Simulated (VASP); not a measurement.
# ZrPbO3 (P4/mmm) in VASP: notebook

ZrPbO3 is run at these levels: r2SCAN; tasks: single point.

Program: VASP 6.6.1. These are calculated values, not measurements. Logs are shortened: lines on timing, memory, paths and dates and some standing lists are left out, and cuts for length are marked.

### 1 The cell of the first run

It takes space group P4/mmm (No. 123, tetragonal). Conventional cell: a = 4.859 Å, b = 4.859 Å, c = 3.158 Å, α = 90.00°, β = 90.00°, γ = 90.00°. Zr (site symmetry 4/mmm) has 2 O at 1.58 Å within 2.1 Å. Pb (site symmetry 4/mmm) has 12 O at 2.90 to 3.44 Å and 2 Pb at 3.16 Å and 8 Zr at 3.78 Å within 3.8 Å. O (site symmetry mmm) has 2 Zr at 2.43 Å and 4 Pb at 2.90 Å and 6 O at 2.90 to 3.16 Å within 3.2 Å. Within 2.1 Å of O (site symmetry 4/mmm) lie 2 Zr at 1.58 Å.

### 2 Single point, r2SCAN

Contents of POSCAR:

```
ZrPbO3
1.0
    4.8588582229      0.0000000000      0.0000000000
    0.0000000000      4.8588582229      0.0000000000
    0.0000000000      0.0000000000      3.1582578449
Zr Pb O
1 1 3
Direct
    0.0000000000      0.0000000000      0.0000000000
    0.5000000000      0.5000000000      0.5000000000
    0.5000000000      0.0000000000      0.0000000000
    0.0000000000      0.0000000000      0.5000000000
    0.0000000000      0.5000000000      0.0000000000
```

Contents of INCAR.step1:

```
ALGO = Normal
EDIFF = 1E-4
ENCUT = 520
GGA = PE
ISMEAR = 0
LASPH = T
LCHARG = F
LREAL = F
LWAVE = T
NBANDS = 30
NELM = 80
PREC = Accurate
SIGMA = 0.05
```

Contents of INCAR.step2:

```
ALGO = Normal
EDIFF = 1E-6
ENCUT = 520
ISIF = 2
ISMEAR = 0
ISTART = 1
LASPH = T
LCHARG = T
LELF = T
LMIXTAU = T
LREAL = F
LVHAR = T
LWAVE = F
METAGGA = R2SCAN
NBANDS = 30
NELM = 80
PREC = Accurate
SIGMA = 0.05
```

Contents of KPOINTS:

```
k-points
0
Gamma
  6 6 6
```

Potentials or basis: VASP PAW PBE potentials, release 64 (Zr_sv, Pb_d, O).

On the command line:

```sh
$ cat potpaw_PBE.64/Zr_sv/POTCAR potpaw_PBE.64/Pb_d/POTCAR potpaw_PBE.64/O/POTCAR > POTCAR
$ cp INCAR.step1 INCAR
$ mpirun -np 1 vasp_std > vasp.out
$ cp INCAR.step2 INCAR
$ mpirun -np 1 vasp_std > vasp.out
```

OUTCAR:

```text
EDIFF = 1E-6
   ENCUT = 520
   ISIF = 2
   ISMEAR = 0
   ISTART = 1
   LASPH = T
   LREAL = F
   METAGGA = R2SCAN
   NELM = 80
   PREC = Accurate

 ion  position               nearest neighbor table
   1  0.000  0.000  0.000-   4 1.58   4 1.58   5 2.43   3 2.43   5 2.43   3 2.43   2 3.78   2 3.78
                             2 3.78   2 3.78   2 3.78   2 3.78   2 3.78   2 3.78
   2  0.500  0.500  0.500-   3 2.90   5 2.90   3 2.90   5 2.90   3 2.90   3 2.90   5 2.90   5 2.90
                             1 3.78   1 3.78   1 3.78   1 3.78   1 3.78   1 3.78   1 3.78   1 3.78
   3  0.500  0.000  0.000-   1 2.43   1 2.43   2 2.90   2 2.90   2 2.90   2 2.90
   4  0.000  0.000  0.500-   1 1.58   1 1.58
   5  0.000  0.500  0.000-   1 2.43   1 2.43   2 2.90   2 2.90   2 2.90   2 2.90

  LATTYP: Found a simple tetragonal cell.
 ALAT       =     4.8588582229
 C/A-ratio  =     0.6500000000

  Lattice vectors:

 A1 = (   4.8588582229,   0.0000000000,   0.0000000000)
 A2 = (   0.0000000000,   4.8588582229,   0.0000000000)
 A3 = (   0.0000000000,   0.0000000000,   3.1582578449)

Analysis of symmetry for initial positions (statically):
=====================================================================
 Subroutine PRICEL returns:
 Original cell was already a primitive cell.

 Routine SETGRP: Setting up the symmetry group for a
 simple tetragonal supercell.

 Subroutine GETGRP returns: Found 16 space group operations
 (whereof 16 operations were pure point group operations)
 out of a pool of 16 trial point group operations.

The static configuration has the point symmetry D_4h.

Analysis of symmetry for dynamics (positions and initial velocities):
=====================================================================
 Subroutine PRICEL returns:
 Original cell was already a primitive cell.

 Routine SETGRP: Setting up the symmetry group for a
 simple tetragonal supercell.

 Subroutine GETGRP returns: Found 16 space group operations
 (whereof 16 operations were pure point group operations)
 out of a pool of 16 trial point group operations.

The dynamic configuration has the point symmetry D_4h.

 Subroutine INISYM returns: Found 16 space group operations
 (whereof 16 operations are pure point group operations),
 and found     1 'primitive' translations

----------------------------------------------------------------------------------------

                                     Primitive cell

[... 97 lines left out ...]
   LREAL  =      F    real-space projection
   EDIFFG = 0.1E-04   stopping-criterion for IOM
   NSW    =      0    number of steps for IOM
   IBRION =     -1    ionic relax: 0-MD 1-quasi-New 2-CG
   NFREE  =      0    steps in history (QN), initial steepest desc. (CG)
   ISIF   =      2    stress and relaxation
   ISYM   =      2    0-nonsym 1-usesym 2-fastsym
   POTIM  = 0.5000    time-step for ionic-motion
   TEBEG  =    0.0;   TEEND  =   0.0 temperature during run
   PSTRESS=    0.0 pullay stress
   NELECT =      44.0000    total number of electrons
   NUPDOWN=      -1.0000    fix difference up-down
   EMIN   =  10.00;   EMAX   =-10.00  energy-range for DOS
   EFERMI =   0.00;   METHOD = LEGACY
   ISMEAR =     0;   SIGMA  =   0.05  broadening in eV -4-tet -1-fermi 0-gaus
   EFERMI_NEDOS =   21; number of points for ismear=-14 and -15
   IALGO  =     38    algorithm
   IMIX   =      4    mixing-type and parameters
     AMIX     =   0.40;   BMIX     =  1.00
     AMIX_MAG =   1.60;   BMIX_MAG =  1.00
  volume/ion in A,a.u.               =      14.91       100.63
  Fermi-wavevector in a.u.,A,eV,Ry     =   1.373158  2.594892 25.654625  1.885562
  Thomas-Fermi vector in A             =   2.498700
   LORBIT       =      0    0 simple, 1 ext, 2 COOP (PROOUT), +10 PAW based schemes
   METAGGA = R2SCAN    functional components
   LHFCALC =     F    Hartree Fock is set to
   AEXX    =    0.0000 exact exchange contribution
   IVDW    =     0    specifies the selected vdW correction
   LEPSILON=     F    determine dielectric tensor
   LRPA    =     F    only Hartree local field effects (RPA)
 non-spin polarized calculation
 Gauss-broadening in eV      SIGMA  =   0.05
  energy-cutoff  :      520.00
  volume of cell :       74.56
 maximum number of plane-waves:      2028
   NGX = 19   NGY = 19   NGZ = 11

 number of electron      43.9999993 magnetization

 Free energy of the ion-electron system (eV)
  ---------------------------------------------------
  ext. energy  EPLUGINS =         0.00000000
  ---------------------------------------------------
  free energy    TOTEN  =       -99.33842201 eV

  energy without entropy =      -99.33407365  energy(sigma->0) =      -99.33624783

 E-fermi :   7.6383     XC(G=0): -11.3282

 val. band max:        7.5956693145   @ k =   0.5000   0.0000   0.0000
 cond. band min:       7.6544423452   @ k =   0.5000   0.5000   0.0000
 fundamental gap:      0.0587730307
 Fermi energy:         7.6382592900

 k-point     1 :       0.0000    0.0000    0.0000
  band No.  band energies     occupation
      1     -44.8146      2.00000
      2     -24.7831      2.00000
      3     -21.6854      2.00000
      4     -21.6854      2.00000
      5     -16.8492      2.00000
      6     -11.8160      2.00000
[... 781 lines left out ...]
     29      14.0057      0.00000
     30      15.4152      0.00000

 [... further k-points ...]

------------------------ aborting loop because EDIFF is reached ----------------------------------------

  FORCE on cell =-STRESS in cart. coord.  units (eV):
  Direction    XX          YY          ZZ          XY          YZ          ZX
  --------------------------------------------------------------------------------------
  -------------------------------------------------------------------------------------
  Total      -11.2651000    -11.2651000     83.3952303      0.0000000      0.0000000      0.0000000
  in kB     -242.0636595   -242.0636595   1791.9907234      0.0000000      0.0000000      0.0000000
  external PRESSURE =     435.9544681 kB  Pullay stress =       0.0000000 kB

 VOLUME and BASIS-vectors are now :
 -----------------------------------------------------------------------------
  energy-cutoff  :      520.00
  volume of cell :       74.56
      direct lattice vectors                 reciprocal lattice vectors
     4.858858223  0.000000000  0.000000000     0.205809668  0.000000000  0.000000000
     0.000000000  4.858858223  0.000000000     0.000000000  0.205809668  0.000000000
     0.000000000  0.000000000  3.158257845     0.000000000  0.000000000  0.316630259

 POSITION                                       TOTAL-FORCE (eV/Angst)
 -----------------------------------------------------------------------------------
      0.00000      0.00000      0.00000         0.000000      0.000000      0.000000
      2.42943      2.42943      1.57913         0.000000      0.000000      0.000000
      2.42943      0.00000      0.00000         0.000000      0.000000      0.000000
      0.00000      0.00000      1.57913         0.000000      0.000000      0.000000
      0.00000      2.42943      0.00000         0.000000      0.000000      0.000000
 -----------------------------------------------------------------------------------
    total drift:                                0.000000      0.000000     -0.000000

  FREE ENERGIE OF THE ION-ELECTRON SYSTEM (eV)
  ---------------------------------------------------
  free  energy   TOTEN  =       -99.3384220082 eV

  energy  without entropy=      -99.3340736541  energy(sigma->0) =      -99.33624783
```

Wall time 3.3 min (1 thread of Intel Xeon 6975P-C, shared host); peak memory 0.24 GiB.

What came out:

```yaml
Free_energy: -99.3384 eV
Pressure: 43.6 GPa
Band_gap_on_the_k_mesh: zero (band 22 reaches 7.66 eV, above the bottom of band 23 at 5.34 eV)
```

Caveat: the PAW data sets were made with another functional, which shifts forces and pressure a little; spin-orbit coupling is left out, which moves the levels of the heavy elements.

### 3 Single point, r2SCAN

POSCAR, as its differences from that of step 2:

```diff
@@ -2,5 +2,5 @@
 1.0
-    4.8588582229      0.0000000000      0.0000000000
-    0.0000000000      4.8588582229      0.0000000000
-    0.0000000000      0.0000000000      3.1582578449
+    3.6768416462      0.0000000000      0.0000000000
+    0.0000000000      3.6768416462      0.0000000000
+    0.0000000000      0.0000000000      5.5152624693
 Zr Pb O
```

Contents of INCAR.step1:

```
SYSTEM = ZrPbO3
PREC = Accurate
ENCUT = 520
ISMEAR = 0
SIGMA = 0.05
LREAL = .False.
LASPH = .True.
NELM = 60
NBANDS = 30
GGA = PE
ALGO = Normal
EDIFF = 1E-4
LWAVE = .True.
LCHARG = .False.
```

Contents of INCAR.step2:

```
SYSTEM = ZrPbO3
PREC = Accurate
ENCUT = 520
EDIFF = 1E-6
ISMEAR = 0
SIGMA = 0.05
LREAL = .False.
LASPH = .True.
NELM = 60
ALGO = Normal
ISIF = 2
LWAVE = .False.
LCHARG = .True.
METAGGA = R2SCAN
LMIXTAU = .True.
LELF = .True.
LVHAR = .True.
NBANDS = 30
ISTART = 1
```

Contents of KPOINTS:

```
regular mesh
0
Gamma
  6 6 6
  0 0 0
```

Potentials or basis: VASP PAW PBE potentials, release 64 (Zr_sv, Pb_d, O).

On the command line:

```sh
$ cat potpaw_PBE.64/Zr_sv/POTCAR potpaw_PBE.64/Pb_d/POTCAR potpaw_PBE.64/O/POTCAR > POTCAR
$ cp INCAR.step1 INCAR
$ mpirun -np 1 vasp_std > vasp.out
$ cp INCAR.step2 INCAR
$ mpirun -np 1 vasp_std > vasp.out
```

Wall time 4.3 min (1 thread of Intel Xeon 6975P-C, shared host); peak memory 0.24 GiB.

The run converged. Its results:

| Property | Result |
| --- | --- |
| Free energy | -105.9842 eV |
| Pressure | 32.2 GPa |
| Band gap on the k mesh | 1.02 eV, indirect (least direct gap 1.04 eV) |

Stress tensor (GPa, compression positive):
```
 56.39   0.00   0.00
  0.00  56.39   0.00
  0.00   0.00 -16.09
```

Levels at points of the mesh, in eV from the valence-band top:
```tsv
k point	band 20	band 21	band 22	band 23	band 24	band 25
(0.00, 0.00, 0.00)	-1.92	0.00	0.00	3.58	3.58	3.81
(0.50, 0.00, 0.00)	-1.91	-0.15	-0.02	1.02	2.95	3.81
(0.50, 0.50, 0.00)	-4.24	-2.40	-0.17	2.58	4.67	5.00
(0.00, 0.00, 0.50)	-2.08	-0.01	-0.01	2.11	3.76	3.76
(0.50, 0.00, 0.50)	-2.01	-0.24	-0.03	2.22	2.28	4.10
(0.50, 0.50, 0.50)	-3.11	-2.97	-0.17	3.79	5.57	5.57
```

Caveat: the PAW data sets were made with another functional, which shifts forces and pressure a little; spin-orbit coupling is left out, which moves the levels of the heavy elements.
